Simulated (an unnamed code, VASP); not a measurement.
# Pd3PbC: VASP beside the unnamed code, part 2 of 3

Wanted: the spread between two codes on one cell, functional and k mesh. The cell is taken from a series of runs on this material, whose earlier steps may have relaxed, scaled, displaced or heated it; both programs get it as it stands.

VASP 6.6.1 and the unnamed code.

So far: Set-up; VASP: zone-centre phonons, PBEsol.

### Step 2. VASP: zone-centre phonons, PBEsol (continued)

Level of this step: PBEsol; plane waves and PAW (Pd, Pb_d, C) (VASP).

From OUTCAR (step 2):

```text
ion  position               nearest neighbor table
   1  0.000  0.496  0.496-   5 2.11   5 2.11   2 2.96   2 2.96   3 2.96   3 2.96   4 2.97   4 2.99
                             4 2.99   4 2.99   2 3.01   2 3.01   3 3.01   3 3.01
   2  0.500  0.496  0.005-   5 2.09   5 2.14   3 2.93   1 2.96   1 2.96   4 2.98   4 2.98   3 2.98
                             3 2.98   4 2.99   4 2.99   1 3.01   1 3.01   3 3.05
   3  0.500  0.005  0.496-   5 2.09   5 2.14   2 2.93   1 2.96   1 2.96   4 2.98   4 2.98   2 2.98
                             2 2.98   4 2.99   4 2.99   1 3.01   1 3.01   2 3.05
   4  0.000  0.998  0.998-   1 2.97   2 2.98   3 2.98   2 2.98   3 2.98   1 2.99   2 2.99   3 2.99
                             3 2.99   2 2.99   1 2.99   1 2.99
   5  0.500  0.511  0.511-   2 2.09   3 2.09   1 2.11   1 2.11   3 2.14   2 2.14

  LATTYP: Found a base centered orthorhombic cell.
 ALAT       =     5.9613891802
 B/A-ratio  =     1.0038947843
 C/A-ratio  =     0.7072552614

 Subroutine GETGRP returns: Found  4 space group operations
 (whereof  4 operations were pure point group operations)

The static configuration has the point symmetry C_2v.

 Found    105 irreducible k-points:

   k-points           NKPTS =    105   k-points in BZ     NKDIM =    105   number of bands    NBANDS=     30

   dimension x,y,z NGX =    36 NGY =   36 NGZ =   36
   dimension x,y,z NGXF=    72 NGYF=   72 NGZF=   72

   ENCUT  =  600.0 eV  44.10 Ry    6.64 a.u.   8.42  8.44  8.44*2*pi/ulx,y,z

   NELECT =      48.0000    total number of electrons

 k-points in reciprocal lattice and weights: Automatic mesh
   0.00000000  0.00000000  0.00000000       0.002
   0.12500000  0.00000000  0.00000000       0.004
   0.25000000  0.00000000  0.00000000       0.004
   0.37500000  0.00000000  0.00000000       0.004
   0.50000000  0.00000000  0.00000000       0.002
   0.00000000  0.12500000  0.00000000       0.008
   0.12500000  0.12500000  0.00000000       0.016
   0.25000000  0.12500000  0.00000000       0.016
   0.37500000  0.12500000  0.00000000       0.016
[...]
0.12500000  0.37500000  0.25000000       0.016
[...]
POSITION                                       TOTAL-FORCE (eV/Angst)
 -----------------------------------------------------------------------------------
      0.00000      0.00000      2.95961         0.000000      0.000000     -0.000682
      2.10811      1.46742      1.49342         0.000000     -0.003741      0.002783
      2.10811     -1.46742      1.49342         0.000000      0.003741      0.002783
      0.00000      0.00000      5.94731         0.000000      0.000000     -0.000179
      2.10811      0.00000      3.04809         0.000000      0.000000     -0.004705
 -----------------------------------------------------------------------------------
    total drift:                                0.000000      0.000001     -0.000388

 Eigenvectors and eigenvalues of the dynamical matrix
 ----------------------------------------------------

   1 f  =    9.784740 THz    61.479332 2PiTHz  326.383780 cm-1    40.466413 meV
             X         Y         Z           dx          dy          dz
      0.000000  0.000000  2.959613     0.000000   -0.000000    0.100521
      2.108112  1.467416  1.493423    -0.000000    0.269276   -0.164493
      2.108112 -1.467416  1.493423    -0.000000   -0.269276   -0.164493
      0.000000  0.000000  5.947314     0.000000    0.000000   -0.050045
      2.108112  0.000000  3.048090    -0.000000   -0.000000    0.887838

   2 f  =    9.756957 THz    61.304766 2PiTHz  325.457041 cm-1    40.351512 meV
             X         Y         Z           dx          dy          dz
      0.000000  0.000000  2.959613    -0.000000    0.106793   -0.000000
      2.108112  1.467416  1.493423     0.000000   -0.166173    0.272250
      2.108112 -1.467416  1.493423     0.000000   -0.166173   -0.272250
      0.000000  0.000000  5.947314     0.000000   -0.051291    0.000000
      2.108112  0.000000  3.048090     0.000000    0.884589    0.000000

   3 f  =    9.571025 THz    60.136525 2PiTHz  319.255039 cm-1    39.582562 meV
             X         Y         Z           dx          dy          dz
      0.000000  0.000000  2.959613     0.452933    0.000000   -0.000000
      2.108112  1.467416  1.493423    -0.117008   -0.000000    0.000000
      2.108112 -1.467416  1.493423    -0.117008   -0.000000   -0.000000
      0.000000  0.000000  5.947314     0.053694   -0.000000    0.000000
      2.108112  0.000000  3.048090    -0.874407    0.000000   -0.000000

   4 f  =    3.062521 THz    19.242386 2PiTHz  102.154699 cm-1    12.665563 meV
             X         Y         Z           dx          dy          dz
      0.000000  0.000000  2.959613    -0.000000    0.000000    0.511827
      2.108112  1.467416  1.493423     0.000000    0.176126    0.266614
      2.108112 -1.467416  1.493423     0.000000   -0.176126    0.266614
      0.000000  0.000000  5.947314    -0.000000   -0.000000   -0.722796
      2.108112  0.000000  3.048090    -0.000000   -0.000000   -0.106734

   5 f  =    2.979130 THz    18.718425 2PiTHz   99.373076 cm-1    12.320686 meV
             X         Y         Z           dx          dy          dz
      0.000000  0.000000  2.959613     0.000000   -0.434392    0.000000
      2.108112  1.467416  1.493423     0.000000   -0.310024   -0.192485
      2.108112 -1.467416  1.493423     0.000000   -0.310024    0.192485
      0.000000  0.000000  5.947314    -0.000000    0.731838   -0.000000
      2.108112  0.000000  3.048090    -0.000000    0.096880    0.000000

   6 f  =    2.971676 THz    18.671589 2PiTHz   99.124431 cm-1    12.289858 meV
             X         Y         Z           dx          dy          dz
      0.000000  0.000000  2.959613    -0.175856   -0.000000    0.000000
      2.108112  1.467416  1.493423    -0.448550   -0.000000    0.000000
      2.108112 -1.467416  1.493423    -0.448550   -0.000000    0.000000
      0.000000  0.000000  5.947314     0.749041    0.000000   -0.000000
      2.108112  0.000000  3.048090     0.074948    0.000000   -0.000000

   7 f  =    2.144546 THz    13.474582 2PiTHz   71.534368 cm-1     8.869127 meV
             X         Y         Z           dx          dy          dz
      0.000000  0.000000  2.959613    -0.000000    0.000000   -0.716896
      2.108112  1.467416  1.493423    -0.000000    0.265873    0.407893
      2.108112 -1.467416  1.493423     0.000000   -0.265873    0.407893
      0.000000  0.000000  5.947314    -0.000000   -0.000000   -0.086929
      2.108112  0.000000  3.048090    -0.000000   -0.000000    0.066135

   8 f  =    2.142111 THz    13.459283 2PiTHz   71.453147 cm-1     8.859057 meV
             X         Y         Z           dx          dy          dz
      0.000000  0.000000  2.959613    -0.000000    0.000000    0.000000
      2.108112  1.467416  1.493423    -0.707107   -0.000000   -0.000000
      2.108112 -1.467416  1.493423     0.707107    0.000000   -0.000000
      0.000000  0.000000  5.947314     0.000000   -0.000000    0.000000
      2.108112  0.000000  3.048090    -0.000000   -0.000000   -0.000000

   9 f  =    2.074348 THz    13.033510 2PiTHz   69.192785 cm-1     8.578808 meV
             X         Y         Z           dx          dy          dz
      0.000000  0.000000  2.959613     0.000000    0.693053    0.000000
      2.108112  1.467416  1.493423    -0.000000   -0.307349   -0.402667
      2.108112 -1.467416  1.493423    -0.000000   -0.307349    0.402667
      0.000000  0.000000  5.947314     0.000000   -0.066780    0.000000
      2.108112  0.000000  3.048090     0.000000    0.044843   -0.000000

  10 f  =    1.490856 THz     9.367324 2PiTHz   49.729602 cm-1     6.165682 meV
             X         Y         Z           dx          dy          dz
      0.000000  0.000000  2.959613     0.000000    0.000000    0.128559
      2.108112  1.467416  1.493423    -0.000000    0.570773   -0.194688
      2.108112 -1.467416  1.493423    -0.000000   -0.570773   -0.194688
      0.000000  0.000000  5.947314    -0.000000    0.000000    0.287111
      2.108112  0.000000  3.048090     0.000000   -0.000000   -0.416737

  11 f  =    1.485363 THz     9.332811 2PiTHz   49.546375 cm-1     6.142965 meV
             X         Y         Z           dx          dy          dz
      0.000000  0.000000  2.959613     0.000000   -0.348856    0.000000
      2.108112  1.467416  1.493423    -0.000000    0.290845   -0.476119
      2.108112 -1.467416  1.493423    -0.000000    0.290845    0.476119
      0.000000  0.000000  5.947314    -0.000000   -0.267884    0.000000
      2.108112  0.000000  3.048090     0.000000    0.428925   -0.000000

  12 f  =    1.001665 THz     6.293647 2PiTHz   33.411950 cm-1     4.142552 meV
             X         Y         Z           dx          dy          dz
      0.000000  0.000000  2.959613     0.750837    0.000000   -0.000000
      2.108112  1.467416  1.493423    -0.298346   -0.000000    0.000000
      2.108112 -1.467416  1.493423    -0.298346    0.000000   -0.000000
      0.000000  0.000000  5.947314    -0.226554    0.000000   -0.000000
      2.108112  0.000000  3.048090     0.454859   -0.000000    0.000000

  13 f/i=    0.000910 THz     0.005715 2PiTHz    0.030340 cm-1     0.003762 meV
             X         Y         Z           dx          dy          dz
      0.000000  0.000000  2.959613    -0.000000   -0.000000    0.444367
      2.108112  1.467416  1.493423    -0.000000    0.000026    0.444499
      2.108112 -1.467416  1.493423    -0.000000   -0.000026    0.444499
      0.000000  0.000000  5.947314    -0.000000   -0.000000    0.620542
      2.108112  0.000000  3.048090    -0.000000   -0.000000    0.149360

  14 f/i=    0.002308 THz     0.014501 2PiTHz    0.076983 cm-1     0.009545 meV
             X         Y         Z           dx          dy          dz
      0.000000  0.000000  2.959613    -0.000000   -0.444832   -0.000000
      2.108112  1.467416  1.493423    -0.000000   -0.444092   -0.000639
      2.108112 -1.467416  1.493423    -0.000000   -0.444092    0.000639
      0.000000  0.000000  5.947314    -0.000000   -0.620935   -0.000000
      2.108112  0.000000  3.048090    -0.000000   -0.148756   -0.000000

  15 f/i=    0.005347 THz     0.033596 2PiTHz    0.178356 cm-1     0.022113 meV
             X         Y         Z           dx          dy          dz
      0.000000  0.000000  2.959613    -0.447404    0.000000   -0.000000
      2.108112  1.467416  1.493423    -0.442834    0.000000   -0.000000
      2.108112 -1.467416  1.493423    -0.442834    0.000000   -0.000000
      0.000000  0.000000  5.947314    -0.620264    0.000000   -0.000000
      2.108112  0.000000  3.048090    -0.151324    0.000000   -0.000000

 ELASTIC MODULI CONTR FROM IONIC RELAXATION (kBar)
 Direction    XX          YY          ZZ          XY          YZ          ZX
 --------------------------------------------------------------------------------
 XX         -44.3902     99.0410    -16.6281     -0.0000     -0.0000      0.0000
 YY          99.0410   -261.9129     72.2198      0.0000      0.0000     -0.0000
 ZZ         -16.6281     72.2198    -48.0661     -0.0000     -0.0000     -0.0000
 XY          -0.0000      0.0000     -0.0000    -11.5348     -0.0000     -0.0000
 YZ          -0.0000      0.0000     -0.0000     -0.0000   -218.9052      0.0000
 ZX           0.0000     -0.0000     -0.0000     -0.0000      0.0000   -192.0393
 --------------------------------------------------------------------------------
```

(Part 2 of 3 ends here.)

[Lines on the potential files, build, host, timing and source positions are cut from VASP's logs without a mark.]

[Logs are printed without paths, hosts, clocks, repeated set-up lines and the standing remarks that a program may print on its own settings, such as how far it seeks lower states.]

[Hosts, paths, dates, database ids (printed as entryN), source tags and the programs' standing remarks are cut or masked in the printed files.]

[VASP runs that did not converge can be left out without a line of their own.]
